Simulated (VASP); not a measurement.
In2Au, 3 atoms in the cell. Symmetry: Fm-3m, No. 225, cubic system. Conventional cell: a = 6.502 Å, b = 6.502 Å, c = 6.502 Å, α = 90.00°, β = 90.00°, γ = 90.00°. Au (site symmetry m-3m) has 8 In at 2.82 Å as nearest neighbours. Around In (site symmetry -43m) lie 4 Au at 2.82 Å. 

```yaml
Program: VASP 6.6.1
Task: relaxation of cell and atoms
Functional: optB88-vdW
Potentials_or_basis: VASP PAW PBE potentials, release 64 (Au, In_d)
Cutoff: 600 eV
k_mesh: 7 × 7 × 7
Occupations: fermi-dirac, width 0.05 eV
Spin: no spin polarisation
Further_INCAR_settings: ALGO = Fast; EDIFF = 1e-06; IBRION = 2; EDIFFG = -0.01; NSW = 60; ISIF = 3
```

Potentials or basis: VASP PAW PBE potentials, release 64 (Au, In_d).

Run with:

```console
$ cat potpaw_PBE.64/Au/POTCAR potpaw_PBE.64/In_d/POTCAR > POTCAR
$ mpirun -np 1 vasp_std > vasp.out
```

Hardware: 1 thread of Intel(R) Xeon(R) 6975P-C (Granite Rapids) (shared host).

Question: Estimate the wall time of this run.

Answer: Run time: 6.4 min on 1 thread of Intel(R) Xeon(R) 6975P-C (Granite Rapids) (shared host), peak memory 0.58 GiB. Counts: scf iterations 45, k points 20, ion steps 3.
